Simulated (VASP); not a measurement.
## Relaxed cell of Bi2Pd (Urvantsevite): a test of cutoff and mesh

How far does the relaxed cell of Bi2Pd (Urvantsevite) depend on cutoff and k mesh? The starting structure is a measured crystal structure from the Crystallography Open Database. The first relaxation on each setting starts from this cell expanded by 3 % in volume.

Program: VASP 6.6.1. Level of theory: Kohn-Sham DFT with plane waves and PAW; PBEsol. Results are calculated unless marked as measured.

## (1) Starting point

It takes space group I4/mmm (No. 139, tetragonal). The conventional cell has a = 3.362 Å, b = 3.362 Å, c = 12.983 Å, α = 90.00°, β = 90.00°, γ = 90.00°. Bi has 4 Pd at 2.97 Å nearest. Nearest to Pd lie 8 Bi at 2.97 Å. Farther neighbours are not listed.

Coordinates:

```xyz
3
Lattice="0.0000 -3.3620 0.0000 -3.3620 0.0000 0.0000 1.6810 -1.6810 -6.4915" Properties=species:S:1:pos:R:3 pbc="T T T"
Bi    0.0000   -3.3620   -4.7128
Bi   -1.6810   -1.6810   -1.7787
Pd    0.0000    0.0000    0.0000
```

## (2) Reference relaxation

This run starts from the cell of an earlier relaxation, which isn't shown; the restart sets up the plane waves anew.

The input, INCAR:

```
SYSTEM = Bi2Pd
PREC = Accurate
ENCUT = 450
EDIFF = 1E-06
NELM = 100
ISMEAR = 1
SIGMA = 0.15
LREAL = .FALSE.
ALGO = Normal
GGA = PS
NBANDS = 26
LASPH = .TRUE.
LORBIT = 11
LWAVE = .FALSE.
LCHARG = .FALSE.
KPAR = 8
IBRION = 2
NSW = 50
ISIF = 3
EDIFFG = -0.006
```

The input, POSCAR:

```
Bi2Pd
1.0
    0.0000000000     -3.3628144177      0.0000000000
   -3.3628144177      0.0000000000      0.0000000000
    1.6814072088     -1.6814072088     -6.3943638195
Bi Pd
2 1
Direct
    0.6369341020      0.3630658980      0.7261317960
    0.3630658980      0.6369341020      0.2738682040
    0.0000000000      0.0000000000      0.0000000000
```

The input, KPOINTS:

```
Automatic mesh
0
Gamma
12 12 12
0 0 0
```

Potentials, in the order of the species: Bi_d and Pd (PBE family, release 64).

Run with:

```console
$ mpirun -np 8 vasp_std
```

The program printed:

```text
[banner, memory and clock lines left out]
running    8 mpi-ranks, on    1 nodes
 distrk:  each k-point on    1 cores,    8 groups
 distr:  one band on    1 cores,    1 groups

 POSCAR found type information on POSCAR BiPd
 POSCAR found :  2 types and       3 ions
|                                                                             |
|           W    W    AA    RRRRR   N    N  II  N    N   GGGG   !!!           |
|           W    W   A  A   R    R  NN   N  II  NN   N  G    G  !!!           |
|           W    W  A    A  R    R  N N  N  II  N N  N  G       !!!           |
|           W WW W  AAAAAA  RRRRR   N  N N  II  N  N N  G  GGG   !            |
|           WW  WW  A    A  R   R   N   NN  II  N   NN  G    G                |
|           W    W  A    A  R    R  N    N  II  N    N   GGGG   !!!           |
|                                                                             |
|     For optimal performance we recommend to set                             |
|       NCORE = 2 up to number-of-cores-per-socket                            |
|     NCORE specifies how many cores store one orbital (NPAR=cpu/NCORE).      |
|     This setting can greatly improve the performance of VASP for DFT.       |
|     The default, NCORE=1 might be grossly inefficient on modern             |
|     multi-core architectures or massively parallel machines. Do your        |
|     Unfortunately you need to use the default for GW and RPA                |
|     calculations (for HF NCORE is supported but not extensively tested      |
|     yet).                                                                   |
|                                                                             |

|                                                                             |
|               ----> ADVICE to this user running VASP <----                  |
|                                                                             |
|     You enforced a specific xc type in the INCAR file but a different       |
|     [... a line on the potential file left out ...]
|     I HOPE YOU KNOW WHAT YOU ARE DOING!                                     |
|                                                                             |

 LDA part: xc-table for (Slater+PW92), standard interpolation
 POSCAR, INCAR and KPOINTS ok, starting setup
 FFT: planning ... GRIDC
 FFT: planning ... GRID_SOFT
 FFT: planning ... GRID
 WAVECAR not read
 entering main loop
       N       E                     dE             d eps       ncg     rms          rms(c)
DAV:   1     0.395324281904E+03    0.39532E+03   -0.19147E+04  8498   0.173E+03
DAV:   2     0.190098949863E+02   -0.37631E+03   -0.36887E+03  8622   0.461E+02
DAV:   3    -0.143393632439E+02   -0.33349E+02   -0.32916E+02 10248   0.153E+02
DAV:   4    -0.154492675653E+02   -0.11099E+01   -0.11075E+01 10234   0.292E+01
DAV:   5    -0.154949647140E+02   -0.45697E-01   -0.45692E-01 11698   0.536E+00    0.461E+00
DAV:   6    -0.153170883769E+02    0.17788E+00   -0.32515E-01  9366   0.458E+00    0.233E+00
DAV:   7    -0.152809435301E+02    0.36145E-01   -0.15971E-01  9980   0.303E+00    0.941E-01
DAV:   8    -0.152728974569E+02    0.80461E-02   -0.57296E-02  8998   0.156E+00    0.371E-01
DAV:   9    -0.152720663411E+02    0.83112E-03   -0.58762E-03 11144   0.654E-01    0.696E-02
DAV:  10    -0.152720056928E+02    0.60648E-04   -0.56675E-04  9182   0.178E-01    0.281E-02
DAV:  11    -0.152720053949E+02    0.29791E-06   -0.69783E-05 11330   0.635E-02    0.515E-03
DAV:  12    -0.152720047663E+02    0.62859E-06   -0.44822E-06  8278   0.189E-02
   1 F= -.15272005E+02 E0= -.15272033E+02  d E =-.152720E+02
 curvature:   0.00 expect dE= 0.000E+00 dE for cont linesearch  0.000E+00
 trial: gam= 0.00000 g(F)=  0.396E-05 g(S)=  0.725E-05 ort = 0.000E+00 (trialstep = 0.100E+01)
 search vector abs. value=  0.112E-04
 bond charge predicted
       N       E                     dE             d eps       ncg     rms          rms(c)
DAV:   1    -0.152721785234E+02   -0.17313E-03   -0.55916E-03  9330   0.875E-01    0.815E-02
DAV:   2    -0.152720455205E+02    0.13300E-03   -0.83181E-04  9086   0.291E-01    0.395E-02
DAV:   3    -0.152720092166E+02    0.36304E-04   -0.15121E-04 10098   0.121E-01    0.161E-02
DAV:   4    -0.152720015806E+02    0.76360E-05   -0.38080E-05 11590   0.704E-02    0.308E-03
DAV:   5    -0.152720009617E+02    0.61889E-06   -0.14085E-06  5044   0.122E-02
   2 F= -.15272001E+02 E0= -.15272029E+02  d E =0.380456E-05
 trial-energy change:    0.000004  1 .order   -0.000002   -0.000011    0.000007
 step:   0.6325(harm=  0.6325)  dis= 0.00020  next Energy=   -15.272008 (dE=-0.355E-05)
 reached required accuracy - stopping structural energy minimisation
```

The job ended after 19 s (8 MPI ranks of Intel Xeon 6975P-C (Granite Rapids), shared host; peak memory 2.7 GiB; 2.4 min of CPU time).

Lines that name or quote the potential files are left out of all logs, and their timing lines are given in words.

From OUTCAR (step 2):

```text
ion  position               nearest neighbor table
   1  0.637  0.363  0.726-   3 2.95   3 2.95   3 2.95   3 2.95   2 3.50   2 3.74   2 3.74   2 3.74
                             2 3.74
   2  0.363  0.637  0.274-   3 2.95   3 2.95   3 2.95   3 2.95   1 3.50   1 3.74   1 3.74   1 3.74
                             1 3.74
   3  0.000  0.000  0.000-   1 2.95   2 2.95   1 2.95   2 2.95   1 2.95   2 2.95   2 2.95   1 2.95

  LATTYP: Found a body centered tetragonal cell.
 ALAT       =     3.3628144177
 C/A-ratio  =     3.8029834688

 Subroutine GETGRP returns: Found 16 space group operations
 (whereof 16 operations were pure point group operations)

The static configuration has the point symmetry D_4h.

 Found    163 irreducible k-points:

   k-points           NKPTS =    163   k-points in BZ     NKDIM =    163   number of bands    NBANDS=     26

   dimension x,y,z NGX =    24 NGY =   24 NGZ =   48
   dimension x,y,z NGXF=    48 NGYF=   48 NGZF=   96

   ENCUT  =  450.0 eV  33.07 Ry    5.75 a.u.   5.82  5.82 11.80*2*pi/ulx,y,z

   NELECT =      40.0000    total number of electrons

 k-points in reciprocal lattice and weights: Automatic mesh
   0.00000000  0.00000000  0.00000000       0.001
   0.08333333  0.00000000 -0.00000000       0.005
   0.16666667  0.00000000 -0.00000000       0.005
   0.25000000  0.00000000 -0.00000000       0.005
   0.33333333  0.00000000 -0.00000000       0.005
   0.41666667  0.00000000 -0.00000000       0.005
   0.50000000  0.00000000 -0.00000000       0.002
   0.08333333  0.08333333  0.00000000       0.002
   0.16666667  0.08333333  0.00000000       0.009
[...]
-0.08333333  0.08333333  0.41666667       0.002
   0.00000000  0.00000000  0.50000000       0.001

 average (electrostatic) potential at core
       1-101.7615       2-101.7615       3 -71.5573

 E-fermi :   9.1916

 k-point     1 :       0.0000    0.0000    0.0000
  band No.  band energies     occupation
    ...
     14       5.2208      2.00000
     15       5.9483      2.00000
     16       5.9483      2.00000
     17       6.3818      2.00000
     18       6.5556      2.00000
     19      11.0608     -0.00000
     20      11.5951     -0.00000
     21      11.5951     -0.00000
     22      12.3014      0.00000
     23      12.3014      0.00000
    ...

 k-point     2 :       0.0833    0.0000   -0.0000
  band No.  band energies     occupation
    ...
     14       5.2398      2.00000
     15       5.9030      2.00000
     16       5.9747      2.00000
     17       6.3846      2.00000
     18       6.4946      2.00000
     19      10.2760     -0.00000
     20      10.7124     -0.00000
     21      11.7009     -0.00000
     22      12.0221     -0.00000
     23      12.4066      0.00000
    ...

 k-point     3 :       0.1667    0.0000   -0.0000
  band No.  band energies     occupation
    ...
     15       5.7720      2.00000
     16       6.0458      2.00000
     17       6.3386      2.00000
     18       6.3853      2.00000
     19       8.6048      2.00000
     20       9.3279     -0.02587
     21      11.9772     -0.00000
     22      11.9841     -0.00000
     23      12.7185      0.00000
     24      15.4554      0.00000
    ...

  Total       -0.0099589     -0.0099589     -0.0081909      0.0000000      0.0000000     -0.0000000
  in kB       -0.2205276     -0.2205276     -0.1813780      0.0000000      0.0000000     -0.0000000
  external PRESSURE =      -0.2074777 kB  Pullay stress =       0.0000000 kB

  energy-cutoff  :      450.00
  volume of cell :       72.35
      direct lattice vectors                 reciprocal lattice vectors
     0.000000000 -3.363458239  0.000000000    -0.000000000 -0.297313042  0.078177586
    -3.363458239  0.000000000 -0.000000000    -0.297313042 -0.000000000 -0.078177586
     1.681729120 -1.681729120 -6.395695085     0.000000000 -0.000000000 -0.156355171

 POSITION                                       TOTAL-FORCE (eV/Angst)
 -----------------------------------------------------------------------------------
     -0.00000     -3.36346     -4.64381        -0.000000      0.000000     -0.001610
     -1.68173     -1.68173     -1.75189         0.000000     -0.000000      0.001610
     -0.00000     -3.36346      0.00000         0.000000      0.000000      0.000000
 -----------------------------------------------------------------------------------
    total drift:                               -0.000000      0.000000      0.000000

  FREE ENERGIE OF THE ION-ELECTRON SYSTEM (eV)
  ---------------------------------------------------
  free  energy   TOTEN  =       -15.2720009617 eV

  energy  without entropy=      -15.2720847568  energy(sigma->0) =      -15.27202889

 reached required accuracy - stopping structural energy minimisation

 total charge
# of ion       s       p       d       tot
------------------------------------------
    1        1.543   1.294   9.938  12.774
    2        1.543   1.294   9.938  12.774
    3        0.404   0.394   8.613   9.411
--------------------------------------------------
tot          3.489   2.982  28.489  34.960

[... 3 further parts left out ...]
```

The PAW data sets were made with PBE, which is usual practice but a small mismatch for other functionals. The run keeps the 16 symmetry operations of its start, so it cannot find a distortion of lower symmetry.

The reference relaxation ends at 24.118 Å³ an atom.

## (3) Relaxation with a cutoff of 250 eV

Against step 2 the input has ENCUT = 250. This run starts from the cell of an earlier relaxation, which isn't shown; the restart sets up the plane waves anew.

Changes to INCAR since step 2:

```diff
@@ -2,3 +2,3 @@
 PREC = Accurate
-ENCUT = 450
+ENCUT = 250
 EDIFF = 1E-06
```

The input, POSCAR:

```
Bi2Pd
1.0
    0.0000000000     -3.3539423070      0.0000000000
   -3.3539423070      0.0000000000      0.0000000000
    1.6769711535     -1.6769711535     -6.3890228441
Bi Pd
2 1
Direct
    0.6374433157      0.3625566843      0.7251133686
    0.3625566843      0.6374433157      0.2748866314
    0.0000000000      0.0000000000      0.0000000000
```

KPOINTS is that of step 2.

Run with:

```console
$ mpirun -np 8 vasp_std
```

The program printed:

```text
[banner, memory and clock lines left out]
running    8 mpi-ranks, on    1 nodes
[...]
[... a notice as in an earlier step ...]

 [... a notice as in an earlier step ...]

 LDA part: xc-table for (Slater+PW92), standard interpolation
 POSCAR, INCAR and KPOINTS ok, starting setup
[...]
entering main loop
       N       E                     dE             d eps       ncg     rms          rms(c)
DAV:   1     0.304499126969E+03    0.30450E+03   -0.14102E+04  8884   0.114E+03
DAV:   2     0.614644819412E+01   -0.29835E+03   -0.29276E+03  9056   0.358E+02
DAV:   3    -0.149859255724E+02   -0.21132E+02   -0.20925E+02 10214   0.112E+02
DAV:   4    -0.154875321871E+02   -0.50161E+00   -0.50118E+00 10758   0.177E+01
[...]
DAV:  10    -0.152767698304E+02    0.43735E-04   -0.51820E-04  9062   0.156E-01    0.257E-02
DAV:  11    -0.152767680573E+02    0.17731E-05   -0.50597E-05 10394   0.473E-02    0.401E-03
DAV:  12    -0.152767677377E+02    0.31959E-06   -0.25603E-06  7534   0.130E-02
   1 F= -.15276768E+02 E0= -.15276843E+02  d E =-.152768E+02
[... from here on, the cycles between the ionic steps are left out ...]
   2 F= -.15276296E+02 E0= -.15276403E+02  d E =0.471340E-03
   3 F= -.15277509E+02 E0= -.15277598E+02  d E =-.741513E-03
   4 F= -.15277508E+02 E0= -.15277597E+02  d E =-.740372E-03
   5 F= -.15277658E+02 E0= -.15277757E+02  d E =-.150044E-03
   6 F= -.15277833E+02 E0= -.15277965E+02  d E =-.324704E-03
   7 F= -.15277834E+02 E0= -.15277964E+02  d E =-.325896E-03
   8 F= -.15277844E+02 E0= -.15277978E+02  d E =-.101536E-04
 trial-energy change:   -0.000010  1 .order   -0.000014   -0.000031    0.000004
 step:   1.2378(harm=  1.2378)  dis= 0.00069  next Energy=   -15.277848 (dE=-0.139E-04)
 reached required accuracy - stopping structural energy minimisation
```

Elapsed: 43 s, on 8 MPI ranks; peak memory 1.7 GiB; 4.9 min of CPU time.

OUTCAR, selected parts (step 3):

```text
  Total       -0.0178094     -0.0178094     -0.0054168      0.0000000     -0.0000000      0.0000000
  in kB       -0.3998067     -0.3998067     -0.1216026      0.0000000     -0.0000000      0.0000000
  external PRESSURE =      -0.3070720 kB  Pullay stress =       0.0000000 kB

 POSITION                                       TOTAL-FORCE (eV/Angst)
 -----------------------------------------------------------------------------------
     -0.00000     -3.35072     -4.60220        -0.000000      0.000000     -0.002307
     -1.67536     -1.67536     -1.75455        -0.000000      0.000000      0.002307
     -0.00000     -0.00000      0.00000         0.000000     -0.000000      0.000000
 -----------------------------------------------------------------------------------
    total drift:                                0.000000     -0.000000     -0.000000

  FREE ENERGIE OF THE ION-ELECTRON SYSTEM (eV)
  ---------------------------------------------------
  free  energy   TOTEN  =       -15.2778441589 eV

  energy  without entropy=      -15.2782459453  energy(sigma->0) =      -15.27797809

[... 2 parts as in an earlier step ...]

[... 2 further parts left out ...]
[key lines of the parts left out:]
E-fermi :   9.3855
```

With a cutoff of 250 eV the cell ends at 23.790 Å³ an atom, -1.36 % from the reference.

## (4) Relaxation with a 6×6×6 mesh

Against step 2 the input has a 6×6×6 mesh. This run starts from the cell of an earlier relaxation, which isn't shown; the restart sets up the plane waves anew.

Changes to INCAR since step 3:

```diff
@@ -2,3 +2,3 @@
 PREC = Accurate
-ENCUT = 250
+ENCUT = 450
 EDIFF = 1E-06
```

The input, POSCAR:

```
Bi2Pd
1.0
    0.0000000000     -3.3513347544      0.0000000000
   -3.3513347544      0.0000000000      0.0000000000
    1.6756673771     -1.6756673771     -6.3547342737
Bi Pd
2 1
Direct
    0.6394118151      0.3605881849      0.7211763699
    0.3605881849      0.6394118151      0.2788236301
    0.0000000000      0.0000000000      0.0000000000
```

The input, KPOINTS:

```
Automatic mesh
0
Gamma
6 6 6
0 0 0
```

Run with:

```console
$ mpirun -np 8 vasp_std
```

The program printed:

```text
[... set-up lines as in an earlier step ...]
 entering main loop
       N       E                     dE             d eps       ncg     rms          rms(c)
DAV:   1     0.394718635416E+03    0.39472E+03   -0.19111E+04  1562   0.174E+03
DAV:   2     0.194786203618E+02   -0.37524E+03   -0.36757E+03  1582   0.465E+02
DAV:   3    -0.143975655413E+02   -0.33876E+02   -0.33437E+02  1908   0.153E+02
DAV:   4    -0.154520694415E+02   -0.10545E+01   -0.10521E+01  1900   0.287E+01
[...]
DAV:  10    -0.152818429838E+02    0.48824E-04   -0.47938E-04  1666   0.158E-01    0.270E-02
DAV:  11    -0.152818425898E+02    0.39404E-06   -0.58844E-05  2102   0.609E-02    0.456E-03
DAV:  12    -0.152818419165E+02    0.67322E-06   -0.38010E-06  1470   0.178E-02
   1 F= -.15281842E+02 E0= -.15281609E+02  d E =-.152818E+02
[...]
N       E                     dE             d eps       ncg     rms          rms(c)
DAV:   1    -0.152826466379E+02   -0.80405E-03   -0.19443E-02  1716   0.179E+00    0.170E-01
[...]
DAV:   4    -0.152818327112E+02    0.31589E-04   -0.16835E-04  2146   0.146E-01    0.620E-03
DAV:   5    -0.152818316362E+02    0.10750E-05   -0.71372E-06  1584   0.256E-02    0.434E-03
DAV:   6    -0.152818306637E+02    0.97251E-06   -0.19762E-06  1156   0.136E-02
   2 F= -.15281831E+02 E0= -.15281606E+02  d E =0.112528E-04
 trial-energy change:    0.000011  1 .order   -0.000000   -0.000033    0.000032
 step:   0.2880(harm=  0.5076)  dis= 0.00004  next Energy=   -15.281846 (dE=-0.453E-05)
[...]
N       E                     dE             d eps       ncg     rms          rms(c)
DAV:   1    -0.152822575460E+02   -0.42591E-03   -0.98706E-03  1704   0.127E+00    0.122E-01
DAV:   2    -0.152819368930E+02    0.32065E-03   -0.17737E-03  1668   0.420E-01    0.586E-02
DAV:   3    -0.152818570430E+02    0.79850E-04   -0.33161E-04  1750   0.174E-01    0.234E-02
DAV:   4    -0.152818432309E+02    0.13812E-04   -0.85333E-05  2146   0.104E-01    0.436E-03
DAV:   5    -0.152818443311E+02   -0.11002E-05   -0.36256E-06  1370   0.184E-02    0.311E-03
DAV:   6    -0.152818451306E+02   -0.79951E-06   -0.10847E-06   860   0.106E-02
   3 F= -.15281845E+02 E0= -.15281614E+02  d E =-.321408E-05
[...]
reached required accuracy - stopping structural energy minimisation
```

Run time: 15 s. Hardware: 8 MPI ranks; peak memory 1.6 GiB.

Parts of OUTCAR (step 4):

```text
  Total       -0.0053520     -0.0053520      0.0008670      0.0000000     -0.0000000      0.0000000
  in kB       -0.1200979     -0.1200979      0.0194551      0.0000000     -0.0000000      0.0000000
  external PRESSURE =      -0.0735802 kB  Pullay stress =       0.0000000 kB

 POSITION                                       TOTAL-FORCE (eV/Angst)
 -----------------------------------------------------------------------------------
      0.00000     -3.35170     -4.58348         0.000000     -0.000000      0.001044
     -1.67585     -1.67585     -1.77214        -0.000000      0.000000     -0.001044
      0.00000     -0.00000     -0.00000         0.000000      0.000000      0.000000
 -----------------------------------------------------------------------------------
    total drift:                                0.000000     -0.000000     -0.000000

  FREE ENERGIE OF THE ION-ELECTRON SYSTEM (eV)
  ---------------------------------------------------
  free  energy   TOTEN  =       -15.2818451306 eV

  energy  without entropy=      -15.2811524797  energy(sigma->0) =      -15.28161425

[... 1 part as in an earlier step ...]

[... 3 further parts left out ...]
[key lines of the parts left out:]
E-fermi :   9.4731
```

With a 6×6×6 mesh the cell ends at 23.799 Å³ an atom, -1.32 % from the reference.

[end of part 1 of 2]

[Lines on the potential files, build, host, timing and source positions are cut from VASP's logs without a mark.]

[Logs are printed without paths, hosts, clocks, repeated set-up lines and the standing remarks that a program may print on its own settings, such as how far it seeks lower states.]

[Hosts, paths, dates, database ids (printed as entryN), source tags and the programs' standing remarks are cut or masked in the printed files.]
